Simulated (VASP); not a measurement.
# MgZn3S4 (P-43m) in VASP: further runs

MgZn3S4 is run at these levels: r2SCAN; tasks: single point.

Program: VASP 6.6.1. These are calculated values, not measurements. Logs are shortened: lines on timing, memory, paths and dates and some standing lists are left out, and cuts for length are marked.

## (1) The cell of the first run

It takes space group P-43m (No. 215, cubic). The conventional cell has a = 5.455 Å, b = 5.455 Å, c = 5.455 Å, α = 90.00°, β = 90.00°, γ = 90.00°. Within 3.2 Å of Mg (site symmetry -43m) lie 4 S at 2.42 Å. Zn (site symmetry -42m) has 4 S at 2.34 Å within 3.1 Å. S (site symmetry 3m) has 3 Zn at 2.34 Å and 1 Mg at 2.42 Å within 3.1 Å.

## (2) Single point, r2SCAN

Input file POSCAR:

```
MgZn3S4
1.0
    5.4547994700      0.0000000000      0.0000000000
    0.0000000000      5.4547994700      0.0000000000
    0.0000000000      0.0000000000      5.4547994700
Mg Zn S
1 3 4
Direct
    0.5000000009      0.5000000009      0.5000000009
    0.0000000000      0.0000000000      0.5000000009
    0.0000000000      0.5000000009      0.0000000000
    0.5000000009      0.0000000000      0.0000000000
    0.7563347402      0.7563347402      0.2436652598
    0.7563347402      0.2436652598      0.7563347402
    0.2436652598      0.7563347402      0.7563347402
    0.2436652598      0.2436652598      0.2436652598
```

Input file INCAR.step1:

```
PREC     = Accurate       # precision mode
ENCUT    = 520            # plane-wave cutoff, eV
ISMEAR   = 0              # smearing method
SIGMA    = 0.01           # smearing width, eV
LREAL    = False          # projectors in reciprocal space
LASPH    = True           # aspherical terms in the spheres
NELM     = 80             # most SCF steps
NBANDS   = 41             # bands
GGA      = PE             # functional
ALGO     = Normal         # electronic algorithm
EDIFF    = 1E-4           # SCF threshold, eV
LWAVE    = True           # write WAVECAR
LCHARG   = False          # write CHGCAR
```

Input file INCAR.step2:

```
PREC     = Accurate       # precision mode
ENCUT    = 520            # plane-wave cutoff, eV
EDIFF    = 1E-6           # SCF threshold, eV
ISMEAR   = 0              # smearing method
SIGMA    = 0.01           # smearing width, eV
LREAL    = False          # projectors in reciprocal space
LASPH    = True           # aspherical terms in the spheres
NELM     = 80             # most SCF steps
ALGO     = Normal         # electronic algorithm
ISIF     = 2              # what is computed and relaxed
LWAVE    = False          # write WAVECAR
LCHARG   = True           # write CHGCAR
METAGGA  = R2SCAN         # meta-GGA
LMIXTAU  = True         
LELF     = True           # ELF
LVHAR    = True         
NBANDS   = 41             # bands
ISTART   = 1
```

Input file KPOINTS:

```
Automatic mesh
0
Gamma
  4 4 4
```

Potentials or basis: VASP PAW PBE potentials, release 64 (Mg, Zn, S).

Started as:

```
> cat potpaw_PBE.64/Mg/POTCAR potpaw_PBE.64/Zn/POTCAR potpaw_PBE.64/S/POTCAR > POTCAR
> cp INCAR.step1 INCAR
> mpirun -np 1 vasp_std > vasp.out
> cp INCAR.step2 INCAR
> mpirun -np 1 vasp_std > vasp.out
```

OUTCAR:

```text
PREC = Accurate
   ENCUT = 520
   EDIFF = 1E-6
   ISMEAR = 0
   LREAL = False
   LASPH = True
   NELM = 80
   ISIF = 2
   METAGGA = R2SCAN
   ISTART = 1

 ion  position               nearest neighbor table
   1  0.500  0.500  0.500-   5 2.42   6 2.42   7 2.42   8 2.42
   2  0.000  0.000  0.500-   6 2.34   7 2.34   5 2.34   8 2.34
   3  0.000  0.500  0.000-   5 2.34   7 2.34   6 2.34   8 2.34
   4  0.500  0.000  0.000-   5 2.34   6 2.34   7 2.34   8 2.34
   5  0.756  0.756  0.244-   3 2.34   4 2.34   2 2.34   1 2.42
   6  0.756  0.244  0.756-   2 2.34   4 2.34   3 2.34   1 2.42
   7  0.244  0.756  0.756-   2 2.34   3 2.34   4 2.34   1 2.42
   8  0.244  0.244  0.244-   2 2.34   3 2.34   4 2.34   1 2.42

  LATTYP: Found a simple cubic cell.
 ALAT       =     5.4547994700

  Lattice vectors:

 A1 = (   5.4547994700,   0.0000000000,   0.0000000000)
 A2 = (   0.0000000000,   5.4547994700,   0.0000000000)
 A3 = (   0.0000000000,   0.0000000000,   5.4547994700)

Analysis of symmetry for initial positions (statically):
=====================================================================
 Subroutine PRICEL returns:
 Original cell was already a primitive cell.

 Routine SETGRP: Setting up the symmetry group for a
 simple cubic supercell.

 Subroutine GETGRP returns: Found 24 space group operations
 (whereof 24 operations were pure point group operations)
 out of a pool of 48 trial point group operations.

The static configuration has the point symmetry T_d .

Analysis of symmetry for dynamics (positions and initial velocities):
=====================================================================
 Subroutine PRICEL returns:
 Original cell was already a primitive cell.

 Routine SETGRP: Setting up the symmetry group for a
 simple cubic supercell.

 Subroutine GETGRP returns: Found 24 space group operations
 (whereof 24 operations were pure point group operations)
 out of a pool of 48 trial point group operations.

The dynamic configuration has the point symmetry T_d .

 Subroutine INISYM returns: Found 24 space group operations
 (whereof 24 operations are pure point group operations),
 and found     1 'primitive' translations

----------------------------------------------------------------------------------------

                                     Primitive cell

  volume of cell :     162.3067

  direct lattice vectors                    reciprocal lattice vectors
     5.454799470  0.000000000  0.000000000     0.183324796  0.000000000  0.000000000
     0.000000000  5.454799470  0.000000000     0.000000000  0.183324796  0.000000000
     0.000000000  0.000000000  5.454799470     0.000000000  0.000000000  0.183324796

  length of vectors
     5.454799470  5.454799470  5.454799470     0.183324796  0.183324796  0.183324796

  position of ions in fractional coordinates (direct lattice)
     0.500000001  0.500000001  0.500000001
     0.000000000  0.000000000  0.500000001
     0.000000000  0.500000001  0.000000000
     0.500000001  0.000000000  0.000000000
     0.756334740  0.756334740  0.243665260
     0.756334740  0.243665260  0.756334740
     0.243665260  0.756334740  0.756334740
     0.243665260  0.243665260  0.243665260

  ion indices of the primitive-cell ions
   primitive index   ion index
                 1           1
                 2           2
                 3           3
                 4           4
                 5           5
                 6           6
                 7           7
                 8           8

----------------------------------------------------------------------------------------

 KPOINTS: Automatic mesh

Automatic generation of k-mesh.
 Grid dimensions read from file:
 generate k-points for:    4    4    4

 Generating k-lattice:

  Cartesian coordinates                     Fractional coordinates (reciprocal lattice)
     0.045831199  0.000000000  0.000000000     0.250000000  0.000000000  0.000000000
     0.000000000  0.045831199  0.000000000     0.000000000  0.250000000  0.000000000
     0.000000000  0.000000000  0.045831199     0.000000000  0.000000000  0.250000000

  Length of vectors
     0.045831199  0.045831199  0.045831199

  Shift w.r.t. Gamma in fractional coordinates (k-lattice)
     0.000000000  0.000000000  0.000000000

 Subroutine IBZKPT returns following result:
 ===========================================

 Found     10 irreducible k-points:

 Following reciprocal coordinates:
            Coordinates               Weight
  0.000000  0.000000  0.000000      1.000000
  0.250000  0.000000  0.000000      6.000000
  0.500000  0.000000  0.000000      3.000000
  0.250000  0.250000  0.000000     12.000000
  0.500000  0.250000  0.000000     12.000000
  0.500000  0.500000  0.000000      3.000000
  0.250000  0.250000  0.250000      8.000000
  0.500000  0.250000  0.250000     12.000000
  0.500000  0.500000  0.250000      6.000000
  0.500000  0.500000  0.500000      1.000000
   k-points           NKPTS =     10   k-points in BZ     NKDIM =     10   number of bands    NBANDS=     41
   number of dos      NEDOS =    301   number of ions     NIONS =      8
   total plane-waves  NPLWV =  74088
   dimension x,y,z NGX =    42 NGY =   42 NGZ =   42
   dimension x,y,z NGXF=    84 NGYF=   84 NGZF=   84
   ions per type =               1   3   4
   NGX,Y,Z   is equivalent  to a cutoff of  12.80, 12.80, 12.80 a.u.
   NGXF,Y,Z  is equivalent  to a cutoff of  25.60, 25.60, 25.60 a.u.
 SYSTEM =  unknown system
   PREC   = accura    normal or accurate (medium, high low for compatibility)
   ISTART =      1    job   : 0-new  1-cont  2-samecut
   ICHARG =      0    charge: 1-file 2-atom 10-const
   ISPIN  =      1    spin polarized calculation?
   LNONCOLLINEAR =      F non collinear calculations
   LSORBIT =      F    spin-orbit coupling
   LASPH  =      T    aspherical Exc in radial PAW
   ENCUT  =  520.0 eV  38.22 Ry    6.18 a.u.  10.14 10.14 10.14*2*pi/ulx,y,z
   NELM   =     80;   NELMIN=  2; NELMDL=  0     # of ELM steps
   EDIFF  = 0.1E-05   stopping-criterion for ELM
   LREAL  =      F    real-space projection
   EDIFFG = 0.1E-04   stopping-criterion for IOM
   NSW    =      0    number of steps for IOM
   IBRION =     -1    ionic relax: 0-MD 1-quasi-New 2-CG
   NFREE  =      0    steps in history (QN), initial steepest desc. (CG)
   ISIF   =      2    stress and relaxation
   ISYM   =      2    0-nonsym 1-usesym 2-fastsym
   POTIM  = 0.5000    time-step for ionic-motion
   TEBEG  =    0.0;   TEEND  =   0.0 temperature during run
   PSTRESS=    0.0 pullay stress
   NELECT =      62.0000    total number of electrons
   NUPDOWN=      -1.0000    fix difference up-down
   EMIN   =  10.00;   EMAX   =-10.00  energy-range for DOS
   EFERMI =   0.00;   METHOD = LEGACY
   ISMEAR =     0;   SIGMA  =   0.01  broadening in eV -4-tet -1-fermi 0-gaus
   EFERMI_NEDOS =   21; number of points for ismear=-14 and -15
   IALGO  =     38    algorithm
   IMIX   =      4    mixing-type and parameters
     AMIX     =   0.40;   BMIX     =  1.00
     AMIX_MAG =   1.60;   BMIX_MAG =  1.00
  volume/ion in A,a.u.               =      20.29       136.91
  Fermi-wavevector in a.u.,A,eV,Ry     =   1.187845  2.244702 19.197505  1.410977
  Thomas-Fermi vector in A             =   2.323988
   LORBIT       =      0    0 simple, 1 ext, 2 COOP (PROOUT), +10 PAW based schemes
   METAGGA = R2SCAN    functional components
   LHFCALC =     F    Hartree Fock is set to
   AEXX    =    0.0000 exact exchange contribution
   IVDW    =     0    specifies the selected vdW correction
   LEPSILON=     F    determine dielectric tensor
   LRPA    =     F    only Hartree local field effects (RPA)
 non-spin polarized calculation
 Gauss-broadening in eV      SIGMA  =   0.01
  energy-cutoff  :      520.00
  volume of cell :      162.31
 maximum number of plane-waves:      4416
 NGX is ok and might be reduce to    42
   NGX = 21   NGY = 21   NGZ = 21

 number of electron      61.9999889 magnetization

 Free energy of the ion-electron system (eV)
  ---------------------------------------------------
  ext. energy  EPLUGINS =         0.00000000
  ---------------------------------------------------
  free energy    TOTEN  =       -71.96379061 eV

  energy without entropy =      -71.96379061  energy(sigma->0) =      -71.96379061

 E-fermi :   1.7159     XC(G=0):  -9.9109

 val. band max:        1.6293001843   @ k =   0.0000   0.0000   0.0000
 cond. band min:       4.5829761051   @ k =   0.0000   0.0000   0.0000
 fundamental gap:      2.9536759208
 Fermi energy:         1.7159267003

 k-point     1 :       0.0000    0.0000    0.0000
  band No.  band energies     occupation
      1     -11.6020      2.00000
      2     -10.4007      2.00000
      3     -10.4007      2.00000
      4     -10.4007      2.00000
      5      -4.5466      2.00000
      6      -4.5466      2.00000
[... 33 lines left out ...]
     40       8.9895      0.00000
     41       8.9895      0.00000

 k-point     2 :       0.2500    0.0000    0.0000
  band No.  band energies     occupation
      1     -11.4525      2.00000
      2     -10.6026      2.00000
      3     -10.3972      2.00000
      4     -10.3972      2.00000
      5      -4.5676      2.00000
      6      -4.5273      2.00000
[... 33 lines left out ...]
     40       9.5632      0.00000
     41       9.5632      0.00000

 k-point     3 :       0.5000    0.0000    0.0000
  band No.  band energies     occupation
      1     -11.1218      2.00000
      2     -10.9845      2.00000
      3     -10.3938      2.00000
      4     -10.3938      2.00000
      5      -4.5833      2.00000
      6      -4.5545      2.00000
[... 259 lines left out ...]
      2     -10.7289      2.00000
      3     -10.7289      2.00000
      4     -10.6441      2.00000
      5      -4.5245      2.00000
      6      -4.5245      2.00000
[... 33 lines left out ...]
     40       9.3784      0.00000
     41       9.5155      0.00000

 k-point    10 :       0.5000    0.5000    0.5000
  band No.  band energies     occupation
      1     -10.7158      2.00000
      2     -10.7158      2.00000
      3     -10.7158      2.00000
      4     -10.6627      2.00000
      5      -4.5334      2.00000
      6      -4.5334      2.00000
[... 33 lines left out ...]
     40       9.0962      0.00000
     41       9.5566      0.00000

------------------------ aborting loop because EDIFF is reached ----------------------------------------

  FORCE on cell =-STRESS in cart. coord.  units (eV):
  Direction    XX          YY          ZZ          XY          YZ          ZX
  --------------------------------------------------------------------------------------
  -------------------------------------------------------------------------------------
  Total        0.0566263      0.0566263      0.0566263     -0.0000000      0.0000000     -0.0000000
  in kB        0.5589746      0.5589746      0.5589746     -0.0000000      0.0000000     -0.0000000
  external PRESSURE =       0.5589746 kB  Pullay stress =       0.0000000 kB

 VOLUME and BASIS-vectors are now :
 -----------------------------------------------------------------------------
  energy-cutoff  :      520.00
  volume of cell :      162.31
      direct lattice vectors                 reciprocal lattice vectors
     5.454799470  0.000000000  0.000000000     0.183324796  0.000000000  0.000000000
     0.000000000  5.454799470  0.000000000     0.000000000  0.183324796  0.000000000
     0.000000000  0.000000000  5.454799470     0.000000000  0.000000000  0.183324796

 POSITION                                       TOTAL-FORCE (eV/Angst)
 -----------------------------------------------------------------------------------
      2.72740      2.72740      2.72740         0.000000      0.000000      0.000000
      0.00000      0.00000      2.72740        -0.000000      0.000000      0.000000
      0.00000      2.72740      0.00000        -0.000000      0.000000      0.000000
      2.72740      0.00000      0.00000        -0.000000      0.000000      0.000000
      4.12565      4.12565      1.32915        -0.019665     -0.019665      0.019665
      4.12565      1.32915      4.12565        -0.019665      0.019665     -0.019665
      1.32915      4.12565      4.12565         0.019665     -0.019665     -0.019665
      1.32915      1.32915      1.32915         0.019665      0.019665      0.019665
 -----------------------------------------------------------------------------------
    total drift:                               -0.000001     -0.000001     -0.000001

  FREE ENERGIE OF THE ION-ELECTRON SYSTEM (eV)
  ---------------------------------------------------
  free  energy   TOTEN  =       -71.9637906148 eV

  energy  without entropy=      -71.9637906148  energy(sigma->0) =      -71.96379061
```

It took 9.2 min on 1 thread of AMD EPYC 7R13, shared host; peak memory 0.28 GiB.

Results:

```
Free energy            : -71.9638 eV
Pressure               : 0.1 GPa
Largest force          : 0.034 eV/Å
Band gap on the k mesh : 2.95 eV, direct
```

Forces in eV/Å, atoms in the order of the input:
```
Mg   0.000  0.000  0.000
Zn   0.000  0.000  0.000
Zn   0.000  0.000  0.000
Zn   0.000  0.000  0.000
S   -0.020 -0.020  0.020
S   -0.020  0.020 -0.020
S    0.020 -0.020 -0.020
S    0.020  0.020  0.020
```

Caveat: the PAW data sets were made with another functional, which shifts forces and pressure a little. r2SCAN opens gaps a little over a GGA but as a rule still falls short of measured ones.

[end of part 1 of 2]
